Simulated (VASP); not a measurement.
# Fe3PO7 (Grattarolaite): cell size against the level of theory, part 3 of 6

Aim: relax Fe3PO7 (Grattarolaite) at several levels and hold each cell against experiment. The start is a cell from a database of measured crystal structures.

VASP 6.6.1, plane waves and PAW; the level of theory is named at each step.

So far. Step 2 (Relaxation with LDA): It ends with a largest force of 0.007 eV/Å and a pressure of 0.06 GPa. The volume lies -14.0 % from that of the database's start, which holds the thermal and zero-point expansion of its experiment. That is far more than a functional's usual error. The conventional cell has a = 7.679 and c = 6.415 Å. The moments are lost on the way, which shrinks a magnet's cell; a magnetic solution may have been missed.

### 3. Relaxation with PBEsol

This step: PBEsol, spin-polarised from a ferromagnetic start; plane waves and PAW (Fe, P, O) (VASP 6.6.1).

PBEsol restores the gradient expansion of exchange and is tuned for the cells of solids.

Input file INCAR:

```
SYSTEM = Fe3PO7
PREC = Accurate
ENCUT = 560
EDIFF = 1E-06
NELM = 100
ISMEAR = -1
SIGMA = 0.05
LREAL = .FALSE.
ALGO = Normal
GGA = PS
NBANDS = 58
ISPIN = 2
MAGMOM = 3 3 3 0 0 0 0 0 0 0 0
LASPH = .TRUE.
LMAXMIX = 4
LORBIT = 11
LWAVE = .FALSE.
LCHARG = .FALSE.
KPAR = 8
IBRION = 2
NSW = 60
ISIF = 3
EDIFFG = -0.01
```

Input file POSCAR:

```
Fe3PO7
1.0
    4.0030000000      2.3111331276      2.2876666667
   -4.0030000000      2.3111331276      2.2876666667
    0.0000000000     -4.6222662551      2.2876666667
Fe P O
3 1 7
Direct
    0.5395000000      0.1485000000      0.5395000000
    0.5395000000      0.5395000000      0.1485000000
    0.1485000000      0.5395000000      0.5395000000
    0.0000000000      0.0000000000      0.0000000000
    0.2289000000      0.2289000000      0.2289000000
    0.3895000000      0.7668000000      0.3895000000
    0.3895000000      0.3895000000      0.7668000000
    0.7668000000      0.3895000000      0.3895000000
    0.8330000000      0.1440000000      0.8330000000
    0.8330000000      0.8330000000      0.1440000000
    0.1440000000      0.8330000000      0.8330000000
```

Input file KPOINTS:

```
Automatic mesh
0
Gamma
4 4 4
0 0 0
```

Potentials, in the order of the species: Fe, P and O (PBE family, release 64).

Started as:

```
mpirun -np 8 vasp_std
```

What it wrote:

```text
[banner, memory and clock lines left out]
running    8 mpi-ranks, on    1 nodes
 distrk:  each k-point on    1 cores,    8 groups
 distr:  one band on    1 cores,    1 groups

 POSCAR found type information on POSCAR FeP O
 POSCAR found :  3 types and      11 ions
 [... a notice as in an earlier step ...]

 [... a notice as in an earlier step ...]

 LDA part: xc-table for (Slater+PW92), standard interpolation
 POSCAR, INCAR and KPOINTS ok, starting setup
 FFT: planning ... GRIDC
 FFT: planning ... GRID_SOFT
 FFT: planning ... GRID
 WAVECAR not read
 entering main loop
       N       E                     dE             d eps       ncg     rms          rms(c)
DAV:   1     0.848427209295E+03    0.84843E+03   -0.32368E+04  3016   0.139E+03
DAV:   2     0.276548000920E+02   -0.82077E+03   -0.73143E+03  3166   0.383E+02
DAV:   3    -0.985625724095E+02   -0.12622E+03   -0.11793E+03  3480   0.170E+02
DAV:   4    -0.104355322812E+03   -0.57928E+01   -0.57060E+01  3712   0.391E+01
DAV:   5    -0.104518439764E+03   -0.16312E+00   -0.16281E+00  3576   0.644E+00    0.492E+01
DAV:   6    -0.929159484400E+02    0.11602E+02   -0.10701E+02  4274   0.966E+01    0.640E+01
DAV:   7    -0.868007226189E+02    0.61152E+01   -0.42062E+01  3994   0.107E+02    0.297E+01
DAV:   8    -0.856136711495E+02    0.11871E+01   -0.68394E+00  4482   0.255E+01    0.175E+01
DAV:   9    -0.849083503889E+02    0.70532E+00   -0.39369E+00  4906   0.319E+01    0.878E+00
DAV:  10    -0.850788374477E+02   -0.17049E+00   -0.10194E+00  4060   0.831E+00    0.636E+00
DAV:  11    -0.848682659345E+02    0.21057E+00   -0.51351E-01  4798   0.128E+01    0.231E+00
DAV:  12    -0.848743264980E+02   -0.60606E-02   -0.12738E-01  4078   0.305E+00    0.794E-01
DAV:  13    -0.848752104611E+02   -0.88396E-03   -0.55153E-03  4056   0.589E-01    0.646E-01
DAV:  14    -0.848730898272E+02    0.21206E-02   -0.14408E-03  4816   0.527E-01    0.306E-01
DAV:  15    -0.848730643956E+02    0.25432E-04   -0.57767E-04  4600   0.220E-01    0.208E-01
DAV:  16    -0.848729846369E+02    0.79759E-04   -0.29041E-04  4470   0.331E-01    0.374E-02
DAV:  17    -0.848729924170E+02   -0.77801E-05   -0.10867E-04  4096   0.539E-02    0.162E-02
DAV:  18    -0.848729923199E+02    0.97097E-07   -0.44533E-06  3268   0.233E-02
   1 F= -.84872992E+02 E0= -.84859316E+02  d E =-.848730E+02  mag=    14.8141
 curvature:   0.00 expect dE= 0.000E+00 dE for cont linesearch  0.000E+00
 trial: gam= 0.00000 g(F)=  0.468E+00 g(S)=  0.187E+00 ort = 0.000E+00 (trialstep = 0.100E+01)
 search vector abs. value=  0.655E+00
 bond charge predicted
       N       E                     dE             d eps       ncg     rms          rms(c)
DAV:   1    -0.850300312924E+02   -0.15704E+00   -0.13075E+02  3182   0.604E+01    0.108E+01
DAV:   2    -0.846202824505E+02    0.40975E+00   -0.64163E+00  4258   0.271E+01    0.106E+01
DAV:   3    -0.845111742738E+02    0.10911E+00   -0.53863E-01  4500   0.111E+01    0.372E+00
DAV:   4    -0.844941076252E+02    0.17067E-01   -0.26518E-01  3956   0.255E+00    0.167E+00
DAV:   5    -0.844861380040E+02    0.79696E-02   -0.35233E-02  4516   0.288E+00    0.113E+00
DAV:   6    -0.844834573909E+02    0.26806E-02   -0.14699E-02  4284   0.162E+00    0.568E-01
DAV:   7    -0.844834113922E+02    0.45999E-04   -0.10331E-03  4216   0.406E-01    0.134E-01
DAV:   8    -0.844833918986E+02    0.19494E-04   -0.41529E-04  4530   0.196E-01    0.681E-02
DAV:   9    -0.844833900145E+02    0.18842E-05   -0.94596E-05  4228   0.866E-02    0.412E-02
DAV:  10    -0.844833899185E+02    0.95913E-07   -0.16734E-05  4428   0.372E-02    0.201E-02
DAV:  11    -0.844833893369E+02    0.58164E-06   -0.73247E-06  3398   0.129E-02
   2 F= -.84483389E+02 E0= -.84476989E+02  d E =0.389603E+00  mag=    14.9330
[... from here on, the cycles between the ionic steps are left out ...]
   3 F= -.84962678E+02 E0= -.84951867E+02  d E =-.896860E-01  mag=    14.8664
   4 F= -.84962762E+02 E0= -.84951884E+02  d E =-.897701E-01  mag=    14.8652
   5 F= -.84964033E+02 E0= -.84954709E+02  d E =-.127112E-02  mag=    14.8917
   6 F= -.84966003E+02 E0= -.84956023E+02  d E =-.324020E-02  mag=    14.8807
   7 F= -.84968248E+02 E0= -.84959275E+02  d E =-.224519E-02  mag=    14.8985
   8 F= -.84968293E+02 E0= -.84959467E+02  d E =-.228996E-02  mag=    14.9009
   9 F= -.84969376E+02 E0= -.84960669E+02  d E =-.108372E-02  mag=    14.9027
  10 F= -.84969474E+02 E0= -.84960806E+02  d E =-.118100E-02  mag=    14.9034
  11 F= -.84969762E+02 E0= -.84961085E+02  d E =-.288753E-03  mag=    14.9027
  12 F= -.84969763E+02 E0= -.84961085E+02  d E =-.289057E-03  mag=    14.9027
  13 F= -.84969914E+02 E0= -.84961256E+02  d E =-.151682E-03  mag=    14.9026
  14 F= -.84969918E+02 E0= -.84961260E+02  d E =-.155216E-03  mag=    14.9026
  15 F= -.84969987E+02 E0= -.84961293E+02  d E =-.695443E-04  mag=    14.9019
  16 F= -.84970024E+02 E0= -.84961266E+02  d E =-.105856E-03  mag=    14.9007
 curvature:  -1.28 expect dE=-0.170E-03 dE for cont linesearch -0.934E-06
 trial: gam= 1.02713 g(F)=  0.109E-03 g(S)=  0.242E-04 ort =-0.129E-04 (trialstep = 0.531E+00)
 search vector abs. value=  0.347E-03
 bond charge predicted
       N       E                     dE             d eps       ncg     rms          rms(c)
DAV:   1    -0.849700380397E+02   -0.14355E-04   -0.20476E-02  3016   0.636E-01    0.767E-02
DAV:   2    -0.849700611787E+02   -0.23139E-04   -0.47316E-04  4116   0.131E-01    0.413E-02
DAV:   3    -0.849700601461E+02    0.10326E-05   -0.23244E-05  4236   0.436E-02    0.278E-02
DAV:   4    -0.849700575853E+02    0.25608E-05   -0.40547E-06  3522   0.212E-02    0.125E-02
DAV:   5    -0.849700567618E+02    0.82350E-06   -0.19089E-06  1934   0.103E-02
  17 F= -.84970057E+02 E0= -.84961296E+02  d E =-.331029E-04  mag=    14.9005
 trial-energy change:   -0.000033  1 .order   -0.000036   -0.000063   -0.000008
 step:   0.6082(harm=  0.6082)  dis= 0.00063  next Energy=   -84.970060 (dE=-0.364E-04)
 reached required accuracy - stopping structural energy minimisation
```

Elapsed: 8.6 min, on 8 MPI ranks of Intel Xeon Platinum 8175M at 2.50GHz (Skylake/Cascade Lake), shared host; peak memory 3.3 GiB.

Parts of OUTCAR (step 3):

```text
The static configuration has the point symmetry C_3v.

 Found     13 irreducible k-points:

   NELECT =      71.0000    total number of electrons

 E-fermi :   2.7144

 spin component 1
 k-point     1 :       0.0000    0.0000    0.0000
  band No.  band energies     occupation
    ...
     39       1.8030      1.00000
     40       1.8030      1.00000
     41       2.2698      0.99986
     42       2.5399      0.97044
     43       2.5399      0.97044
     44       6.3505      0.00000
     45      10.5414      0.00000
     46      10.6893      0.00000
     47      10.6893      0.00000
     48      12.0421      0.00000
    ...

 k-point     2 :       0.2500    0.0000   -0.0000
  band No.  band energies     occupation
    ...
     39       1.8758      1.00000
     40       2.1014      1.00000
     41       2.1825      0.99998
     42       2.4406      0.99583
     43       2.5260      0.97745
     44       7.1284      0.00000
     45      10.1048      0.00000
     46      10.7744      0.00000
     47      10.8843      0.00000
     48      11.7855      0.00000
    ...

 k-point     3 :       0.5000    0.0000   -0.0000
  band No.  band energies     occupation
    ...
     39       1.7588      1.00000
     40       1.8813      1.00000
     41       2.2674      0.99987
     42       2.5998      0.90831
     43       2.6404      0.81476
     44       8.6540      0.00000
     45       8.7823      0.00000
     46      10.8551      0.00000
     47      11.1475      0.00000
     48      11.4956      0.00000
    ...

 k-point     4 :       0.2500    0.2500   -0.0000
  band No.  band energies     occupation
    ...
     39       1.8914      1.00000
     40       2.1799      0.99998
     41       2.1852      0.99997
     42       2.5453      0.96720
     43       2.5875      0.92683
     44       8.0315      0.00000
     45      10.0180      0.00000
     46      10.2227      0.00000
     47      10.8071      0.00000
     48      11.3655      0.00000
    ...

  Total        0.0290991      0.0290991     -0.0219067      0.0000000     -0.0000000      0.0000000
  in kB        0.3608988      0.3608988     -0.2716956      0.0000000     -0.0000000      0.0000000
  external PRESSURE =       0.1500340 kB  Pullay stress =       0.0000000 kB

  energy-cutoff  :      560.00
  volume of cell :      129.18
      direct lattice vectors                 reciprocal lattice vectors
     4.021623360  2.321885329  2.305744938     0.124327903  0.071780748  0.144566438
    -4.021623360  2.321885329  2.305744938    -0.124327903  0.071780748  0.144566438
     0.000000000 -4.643770659  2.305744938     0.000000000 -0.143561497  0.144566438

 POSITION                                       TOTAL-FORCE (eV/Angst)
 -----------------------------------------------------------------------------------
      1.57484     -0.90923      2.84315         0.004808     -0.002776      0.001504
      0.00000      1.81846      2.84315         0.000000      0.005552      0.001504
     -1.57484     -0.90923      2.84315        -0.004808     -0.002776      0.001504
     -0.00000      0.00000      0.01339         0.000000     -0.000000     -0.002128
      0.00000      0.00000      1.58859         0.000000     -0.000000     -0.000402
     -1.53409      0.88571      3.55429        -0.000522      0.000301     -0.000336
      0.00000     -1.77142      3.55429         0.000000     -0.000603     -0.000336
      1.53409      0.88571      3.55429         0.000522      0.000301     -0.000336
      2.75386     -1.58994      4.16427         0.002015     -0.001163     -0.000324
      0.00000      3.17989      4.16427         0.000000      0.002326     -0.000324
     -2.75386     -1.58994      4.16427        -0.002015     -0.001163     -0.000324
 -----------------------------------------------------------------------------------
    total drift:                                0.000000     -0.000000      0.000876

  FREE ENERGIE OF THE ION-ELECTRON SYSTEM (eV)
  ---------------------------------------------------
  free  energy   TOTEN  =       -84.9700567618 eV

  energy  without entropy=      -84.9525360689  energy(sigma->0) =      -84.96129642

 total charge
# of ion       s       p       d       tot
------------------------------------------
    1        0.385   0.547   5.881   6.813
    2        0.385   0.547   5.881   6.813
    3        0.385   0.547   5.881   6.813
    4        0.908   1.505   0.000   2.413
    5        1.558   3.558   0.000   5.117
    6        1.553   3.446   0.000   4.999
    7        1.553   3.446   0.000   4.999
    8        1.553   3.446   0.000   4.999
    9        1.558   3.578   0.000   5.137
   10        1.558   3.578   0.000   5.137
   11        1.558   3.578   0.000   5.137
--------------------------------------------------
tot         12.954  27.780  17.643  58.377

 magnetization (x)
# of ion       s       p       d       tot
------------------------------------------
    1        0.026   0.070   3.931   4.027
    2        0.026   0.070   3.931   4.027
    3        0.026   0.070   3.931   4.027
    4        0.012   0.027   0.000   0.039
    5        0.020   0.161   0.000   0.181
    6        0.021   0.429   0.000   0.451
    7        0.021   0.429   0.000   0.451
    8        0.021   0.429   0.000   0.451
    9        0.014   0.156   0.000   0.170
   10        0.014   0.156   0.000   0.170
   11        0.014   0.156   0.000   0.170
--------------------------------------------------
tot          0.216   2.154  11.792  14.163

[... 8 parts as in an earlier step ...]

[... 9 further parts left out ...]
```

The magnetic state follows from one typed start and may not be the lowest. Experiment finds antiferromagnetic order in this phase (below 164 K, arxiv:1707.07433), so this ferromagnetic run describes another state. The gap is read on the k-mesh alone, so it is an upper bound where the band edges lie off the mesh. The PAW data sets were made with PBE, which is usual practice but a small mismatch for other functionals.

Relaxation path:

| step | energy less that of the first step (eV) | largest force (eV/Å) | pressure (GPa) | volume (Å³) |
| --- | --- | --- | --- | --- |
| 1 | 0.0000 | 1.6923 | 4.68 | 126.99 |
| 2 | 0.3896 | 3.2968 | -7.25 | 133.29 |
| 3 | -0.0897 | 0.2640 | 0.51 | 128.74 |
| 4 | -0.0898 | 0.2377 | 0.65 | 128.69 |
| 5 | -0.0910 | 0.4704 | -0.49 | 129.57 |
| 6 | -0.0930 | 0.2079 | 0.02 | 129.18 |
| 7 | -0.0953 | 0.0577 | -0.21 | 129.47 |
| 8 | -0.0953 | 0.0710 | -0.24 | 129.52 |
| 9 | -0.0964 | 0.0527 | -0.08 | 129.38 |
| 10 | -0.0965 | 0.0458 | 0.00 | 129.32 |
| 11 | -0.0968 | 0.0618 | 0.04 | 129.28 |
| 12 | -0.0968 | 0.0639 | 0.03 | 129.28 |
| 13 | -0.0969 | 0.0372 | -0.02 | 129.27 |
| 14 | -0.0969 | 0.0240 | -0.03 | 129.27 |
| 15 | -0.0970 | 0.0112 | -0.02 | 129.25 |
| 16 | -0.0970 | 0.0322 | 0.00 | 129.20 |
| 17 | -0.0971 | 0.0058 | 0.01 | 129.18 |

| conventional cell, symmetrised | before | after | change |
| --- | --- | --- | --- |
| a (Å) | 8.006 | 8.043 | +0.5 % |
| b (Å) | 8.006 | 8.043 | +0.5 % |
| c (Å) | 6.863 | 6.917 | +0.8 % |
| volume (Å³/atom) | 11.54 | 11.74 | +1.7 % |

The atoms that moved most (Å, as changes of fractional coordinates times the final cell):

| atom | dx | dy | dz | length |
| --- | --- | --- | --- | --- |
| O7 | 0.000 | -0.019 | -0.010 | 0.022 |
| O6 | -0.017 | 0.010 | -0.010 | 0.022 |
| O8 | 0.017 | 0.010 | -0.010 | 0.022 |
| O10 | 0.000 | -0.020 | -0.009 | 0.022 |
| O9 | -0.017 | 0.010 | -0.009 | 0.022 |
| O11 | 0.017 | 0.010 | -0.009 | 0.022 |
| P4 | 0.000 | 0.000 | 0.013 | 0.013 |
| Fe2 | 0.000 | 0.003 | 0.013 | 0.013 |

The relaxed structure:

```xyz
11
Lattice="4.0216 2.3219 2.3057 -4.0216 2.3219 2.3057 0.0000 -4.6438 2.3057" Properties=species:S:1:pos:R:3 pbc="T T T"
Fe    1.5748   -0.9092    2.8432
Fe    0.0000    1.8185    2.8432
Fe   -1.5748   -0.9092    2.8432
P     0.0000    0.0000    0.0134
O     0.0000    0.0000    1.5886
O    -1.5341    0.8857    3.5543
O     0.0000   -1.7714    3.5543
O     1.5341    0.8857    3.5543
O     2.7539   -1.5899    4.1643
O     0.0000    3.1799    4.1643
O    -2.7539   -1.5899    4.1643
```

A gap read on the k-mesh alone can miss the band edges.

Numbers from this step:

| Quantity | Value |
| --- | --- |
| free energy (TOTEN) | -84.9701 eV |
| energy at zero smearing | -84.9613 eV |
| Fermi energy | 2.714 eV |
| pressure | 0.01500 GPa |
| moment of the cell, from the last line of the log | 14.90 μB |
| metallic | no |
| valence top at k | 0.5, 0, 0 |
| conduction bottom at k | 0.5, 0.5, 0 |
| least direct gap at k | 0.5, 0.5, 0.5 |
| SCF cycles over all ionic steps | 119 |
| gap on the k-mesh | 0.1175 eV |
| least direct gap on the k-mesh | 0.2469 eV |

Spin moment in the PAW sphere by atom:

| atom | spin moment in the PAW sphere (μB) |
| --- | --- |
| Fe1 | 4.03 |
| Fe2 | 4.03 |
| Fe3 | 4.03 |
| P4 | 0.04 |
| O5 | 0.18 |
| O6 | 0.45 |
| O7 | 0.45 |
| O8 | 0.45 |
| O9 | 0.17 |
| O10 | 0.17 |
| O11 | 0.17 |

It ends at 11.74 Å³/atom, +1.7 % from the start, with 0.02 GPa left. The conventional cell has a = 8.043 and c = 6.917 Å. The largest moment is 4.03 μB.

(Part 3 of 6 ends here.)

[Lines on the potential files, build, host, timing and source positions are cut from VASP's logs without a mark.]

[Logs are printed without paths, hosts, clocks, repeated set-up lines and the standing remarks that a program may print on its own settings, such as how far it seeks lower states.]

[Hosts, paths, dates, database ids (printed as entryN), source tags and the programs' standing remarks are cut or masked in the printed files.]

[A measured line is paired with the nearest computed mode of its activity, which favours agreement.]

[In band tables of VASP the shares of atoms and orbitals are scaled to a sum of 1 inside the atoms' spheres.]
